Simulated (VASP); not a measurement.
# Co3Sn2S2 (R-3m) in VASP: single point with PBE

Aim: the single point of Co3Sn2S2 with PBE.

Program: VASP 6.6.1. These are calculated values, not measurements. Logs are shortened: lines on timing, memory, paths and dates and some standing lists are left out, and cuts for length are marked.

**1. The crystal as given**

The structure is trigonal, space group R-3m (No. 166). The conventional cell has a = 5.357 Å, b = 5.357 Å, c = 13.127 Å, α = 90.00°, β = 90.00°, γ = 120.00°. Sn (site symmetry -3m) is surrounded by 6 Co at 2.68 Å. Sn (site symmetry -3m) has 6 Co at 2.68 Å and 2 S at 2.85 Å as nearest neighbours. Co (site symmetry 2/m) has 2 S at 2.17 Å as nearest neighbours. S (site symmetry 3m) is surrounded by 3 Co at 2.17 Å.

**2. Single point, PBE, collinear spin, ferromagnetic start**

INCAR

```
ALGO = Normal
EDIFF = 1E-7
ENCUT = 520
GGA = PE
ISIF = 2
ISMEAR = -1
ISPIN = 2
LASPH = T
LCHARG = T
LELF = T
LMAXMIX = 4
LORBIT = 11
LREAL = F
LVHAR = T
LWAVE = F
MAGMOM = 0 0 3.5 3.5 3.5 0 0
NBANDS = 46
NELM = 150
PREC = Accurate
SIGMA = 0.05
```

KPOINTS

```
k-points
0
Gamma
  6 6 6
```

POSCAR

```
Co3Sn2S2
1.0
    2.6786950000      1.5465452793      4.3758000000
   -2.6786950000      1.5465452793      4.3758000000
    0.0000000000     -3.0930905587      4.3758000000
Sn Co S
2 3 2
Direct
    0.0000000000      0.0000000000      0.0000000000
    0.5000000000      0.5000000000      0.5000000000
    0.0000000000      0.5000000000      0.0000000000
    0.5000000000      0.0000000000      0.0000000000
    0.0000000000      0.0000000000      0.5000000000
    0.7170000000      0.7170000000      0.7170000000
    0.2830000000      0.2830000000      0.2830000000
```

Potentials or basis: VASP PAW PBE potentials, release 64 (Sn_d, Co, S).

On the command line:

```sh
> cat potpaw_PBE.64/Sn_d/POTCAR potpaw_PBE.64/Co/POTCAR potpaw_PBE.64/S/POTCAR > POTCAR
> mpirun -np 1 vasp_std > vasp.out
```

OUTCAR:

```text
EDIFF = 1E-7
   ENCUT = 520
   GGA = PE
   ISIF = 2
   ISMEAR = -1
   ISPIN = 2
   LASPH = T
   LORBIT = 11
   LREAL = F
   NELM = 150
   PREC = Accurate

 ion  position               nearest neighbor table
   1  0.000  0.000  0.000-   3 2.68   4 2.68   3 2.68   4 2.68   5 2.68   5 2.68   6 3.16   7 3.16
                             6 3.16   7 3.16   6 3.16   7 3.16
   2  0.500  0.500  0.500-   5 2.68   5 2.68   4 2.68   3 2.68   3 2.68   4 2.68   6 2.85   7 2.85

   3  0.000  0.500  0.000-   6 2.17   7 2.17   4 2.68   4 2.68   2 2.68   5 2.68   2 2.68   5 2.68
                             1 2.68   1 2.68
   4  0.500  0.000  0.000-   6 2.17   7 2.17   3 2.68   3 2.68   2 2.68   2 2.68   5 2.68   5 2.68
                             1 2.68   1 2.68
   5  0.000  0.000  0.500-   6 2.17   7 2.17   2 2.68   2 2.68   3 2.68   3 2.68   4 2.68   4 2.68
                             1 2.68   1 2.68
   6  0.717  0.717  0.717-   5 2.17   4 2.17   3 2.17   2 2.85   1 3.16   1 3.16   1 3.16
   7  0.283  0.283  0.283-   5 2.17   4 2.17   3 2.17   2 2.85   1 3.16   1 3.16   1 3.16

  LATTYP: Found a trigonal (rhomboedric) cell.
 ALAT       =     5.3586224763
 COS(alpha) =     0.5002299723

  Lattice vectors:

 A1 = (   2.6786950000,   1.5465452793,   4.3758000000)
 A2 = (  -2.6786950000,   1.5465452793,   4.3758000000)
 A3 = (   0.0000000000,  -3.0930905587,   4.3758000000)

Analysis of symmetry for initial positions (statically):
=====================================================================
 Subroutine PRICEL returns:
 Original cell was already a primitive cell.

 Routine SETGRP: Setting up the symmetry group for a
 trigonal (rhombohedral) supercell.

 Subroutine GETGRP returns: Found 12 space group operations
 (whereof 12 operations were pure point group operations)
 out of a pool of 12 trial point group operations.

The static configuration has the point symmetry D_3d.

Analysis of symmetry for dynamics (positions and initial velocities):
=====================================================================
 Subroutine PRICEL returns:
 Original cell was already a primitive cell.

 Routine SETGRP: Setting up the symmetry group for a
 trigonal (rhombohedral) supercell.

 Subroutine GETGRP returns: Found 12 space group operations
 (whereof 12 operations were pure point group operations)
 out of a pool of 12 trial point group operations.

The dynamic configuration has the point symmetry D_3d.

Analysis of structural, dynamic, and magnetic symmetry:
=====================================================================
 Subroutine PRICEL returns:
 Original cell was already a primitive cell.

 Routine SETGRP: Setting up the symmetry group for a
 trigonal (rhombohedral) supercell.

[... 160 lines left out ...]
  free energy    TOTEN  =       -39.48723627 eV

  energy without entropy =      -39.46393558  energy(sigma->0) =      -39.47558592

 E-fermi :   9.7415     XC(G=0): -11.7618

 val. band max:        9.7367061610   @ k =  -0.1667   0.1667   0.0000
 cond. band min:       9.7710401509   @ k =   0.5000   0.0000   0.0000
 fundamental gap:      0.0343339899
 Fermi energy:         9.7415425765

 spin component 1

 k-point     1 :       0.0000    0.0000    0.0000
  band No.  band energies     occupation
      1     -11.9818      1.00000
      2     -11.9818      1.00000
      3     -11.9190      1.00000
      4     -11.8910      1.00000
      5     -11.8910      1.00000
      6     -11.8354      1.00000
[... 1141 lines left out ...]
     44      16.6365      0.00000
     45      16.9852      0.00000

 [... further k-points ...]

 spin component 2

 k-point     1 :       0.0000    0.0000    0.0000
  band No.  band energies     occupation
      1     -11.9834      1.00000
      2     -11.9834      1.00000
      3     -11.9181      1.00000
      4     -11.8951      1.00000
      5     -11.8951      1.00000
      6     -11.8380      1.00000
[... 1141 lines left out ...]
     44      16.6673      0.00000
     45      16.9948      0.00000

 [... further k-points ...]

 [bands above 45 left out]

------------------------ aborting loop because EDIFF is reached ----------------------------------------

  FORCE on cell =-STRESS in cart. coord.  units (eV):
  Direction    XX          YY          ZZ          XY          YZ          ZX
  --------------------------------------------------------------------------------------
  -------------------------------------------------------------------------------------
  Total        0.5629929      0.5629929      0.1694088     -0.0000000     -0.0000000      0.0000000
  in kB        8.2931381      8.2931381      2.4954682     -0.0000000     -0.0000000      0.0000000
  external PRESSURE =       6.3605815 kB  Pullay stress =       0.0000000 kB

 VOLUME and BASIS-vectors are now :
 -----------------------------------------------------------------------------
  energy-cutoff  :      520.00
  volume of cell :      108.77
      direct lattice vectors                 reciprocal lattice vectors
     2.678695000  1.546545279  4.375800000     0.186658056  0.107767079  0.076176547
    -2.678695000  1.546545279  4.375800000    -0.186658056  0.107767079  0.076176547
     0.000000000 -3.093090559  4.375800000     0.000000000 -0.215534157  0.076176547

 POSITION                                       TOTAL-FORCE (eV/Angst)
 -----------------------------------------------------------------------------------
      0.00000      0.00000      0.00000        -0.000000      0.000000      0.000000
      0.00000     -0.00000      6.56370         0.000000      0.000000      0.000000
     -1.33935      0.77327      2.18790        -0.000000      0.000000      0.000000
      1.33935      0.77327      2.18790        -0.000000      0.000000      0.000000
      0.00000     -1.54655      2.18790        -0.000000      0.000000      0.000000
      0.00000     -0.00000      9.41235        -0.000000     -0.000000      0.467896
      0.00000     -0.00000      3.71505        -0.000000      0.000000     -0.467896
 -----------------------------------------------------------------------------------
    total drift:                               -0.000000      0.000000     -0.000000

  FREE ENERGIE OF THE ION-ELECTRON SYSTEM (eV)
  ---------------------------------------------------
  free  energy   TOTEN  =       -39.4872362684 eV

  energy  without entropy=      -39.4639355796  energy(sigma->0) =      -39.47558592

 total charge

# of ion       s       p       d       tot
------------------------------------------
    1        1.172   1.023  10.037  12.232
    2        1.177   1.045  10.044  12.266
    3        0.402   0.529   7.491   8.422
    4        0.402   0.529   7.491   8.422
    5        0.402   0.529   7.491   8.422
    6        1.343   2.346   0.000   3.689
    7        1.343   2.346   0.000   3.689
--------------------------------------------------
tot          6.240   8.347  42.554  57.142

 magnetization (x)

# of ion       s       p       d       tot
------------------------------------------
    1        0.007  -0.022  -0.004  -0.020
    2        0.017  -0.026  -0.004  -0.013
    3       -0.000  -0.007   0.345   0.337
    4       -0.000  -0.007   0.345   0.337
    5       -0.000  -0.007   0.345   0.337
    6       -0.000   0.010   0.000   0.009
    7       -0.000   0.010   0.000   0.009
--------------------------------------------------
tot          0.021  -0.049   1.026   0.998
```

OSZICAR:

```text
N       E                     dE             d eps       ncg     rms          rms(c)
DAV:   1     0.686846709016E+03    0.68685E+03   -0.29334E+04  6042   0.208E+03
DAV:   2     0.737006413369E+02   -0.61315E+03   -0.58267E+03  5888   0.543E+02
DAV:   3    -0.329087494590E+02   -0.10661E+03   -0.10140E+03  6220   0.200E+02
DAV:   4    -0.401303092463E+02   -0.72216E+01   -0.70959E+01  6856   0.533E+01
DAV:   5    -0.403684502109E+02   -0.23814E+00   -0.23785E+00  7578   0.952E+00    0.274E+01
DAV:   6    -0.511778476484E+02   -0.10809E+02   -0.58932E+01  7044   0.866E+01    0.343E+01
DAV:   7    -0.391229127462E+02    0.12055E+02   -0.26920E+01  6866   0.735E+01    0.872E+00
DAV:   8    -0.395334325392E+02   -0.41052E+00   -0.39091E+00  7440   0.118E+01    0.442E+00
DAV:   9    -0.394846966389E+02    0.48736E-01   -0.49195E-01  7130   0.607E+00    0.211E+00
DAV:  10    -0.394866167050E+02   -0.19201E-02   -0.41614E-02  8006   0.163E+00    0.986E-01
DAV:  11    -0.394870582598E+02   -0.44155E-03   -0.96544E-03  8048   0.735E-01    0.425E-01
DAV:  12    -0.394872041042E+02   -0.14584E-03   -0.15703E-03  7758   0.311E-01    0.119E-01
DAV:  13    -0.394872286734E+02   -0.24569E-04   -0.17761E-04  7272   0.115E-01    0.513E-02
DAV:  14    -0.394872310770E+02   -0.24037E-05   -0.21881E-05  8338   0.386E-02    0.294E-02
DAV:  15    -0.394872355513E+02   -0.44742E-05   -0.86442E-06  7746   0.255E-02    0.116E-02
DAV:  16    -0.394872362446E+02   -0.69339E-06   -0.18264E-06  7158   0.116E-02    0.390E-03
DAV:  17    -0.394872362684E+02   -0.23755E-07   -0.11783E-07  3980   0.311E-03
   1 F= -.39487236E+02 E0= -.39475586E+02  d E =-.233007E-01  mag=     0.9647
```

stdout:

```text
POSCAR found type information on POSCAR SnCoS
 POSCAR found :  3 types and       7 ions
 scaLAPACK will be used
 LDA part: xc-table for (Slater+PW92), standard interpolation
 POSCAR, INCAR and KPOINTS ok, starting setup
 FFT: planning ... GRIDC
 FFT: planning ... GRID_SOFT
 FFT: planning ... GRID
 WAVECAR not read
 entering main loop
```

Wall time 3 min (1 thread of Intel Xeon 6975P-C (Granite Rapids), shared host); peak memory 0.43 GiB.

Results:

```yaml
Free_energy: -39.4872 eV
Pressure: 0.6 GPa
Largest_force: 0.468 eV/Å
Band_gap_on_the_k_mesh: none (metal or under the smearing width)
Net_moment: 0.97 μB per cell
Site_moments: Sn -0.02, -0.01; Co +0.34; S +0.01 μB
Valence_electrons_inside_the_program's_atomic_spheres: Sn 12.23, 12.27; Co 8.42; S 3.69
```

Forces in eV/Å, atoms in the order of the input:
```
Sn   0.000  0.000  0.000
Sn   0.000  0.000  0.000
Co   0.000  0.000  0.000
Co   0.000  0.000  0.000
Co   0.000  0.000  0.000
S    0.000  0.000  0.468
S    0.000  0.000 -0.468
```

Stress tensor (GPa, compression positive):
```
0.83 0.00 0.00
0.00 0.83 0.00
0.00 0.00 0.25
```

Levels at points of the mesh, in eV from the Fermi level:
Spin up:
```tsv
k point	band 30	band 31	band 32	band 33	band 34	band 35	band 36	band 37	band 38	band 39
(0.00, 0.00, 0.00)	-1.41	-1.00	-0.91	-0.91	-0.33	-0.03	-0.03	0.14	0.65	3.40
(0.50, 0.00, 0.00)	-1.13	-1.00	-0.94	-0.43	0.03	0.15	0.43	1.35	1.88	2.36
(0.50, 0.50, 0.00)	-1.12	-1.07	-1.06	-0.83	-0.33	0.56	1.07	2.22	2.34	3.35
(0.50, 0.50, 0.50)	-0.94	-0.94	-0.34	-0.34	-0.33	0.18	0.18	1.49	2.63	3.50
```
Spin down:
```tsv
k point	band 30	band 31	band 32	band 33	band 34	band 35	band 36	band 37
(0.00, 0.00, 0.00)	-1.21	-0.78	-0.68	-0.68	0.30	0.37	0.37	0.42
(0.50, 0.00, 0.00)	-0.94	-0.72	-0.70	-0.28	0.24	0.61	0.65	1.56
(0.50, 0.50, 0.00)	-0.88	-0.86	-0.77	-0.63	0.19	0.73	1.23	2.39
(0.50, 0.50, 0.50)	-0.72	-0.72	-0.36	-0.36	0.30	0.65	0.65	1.63
```
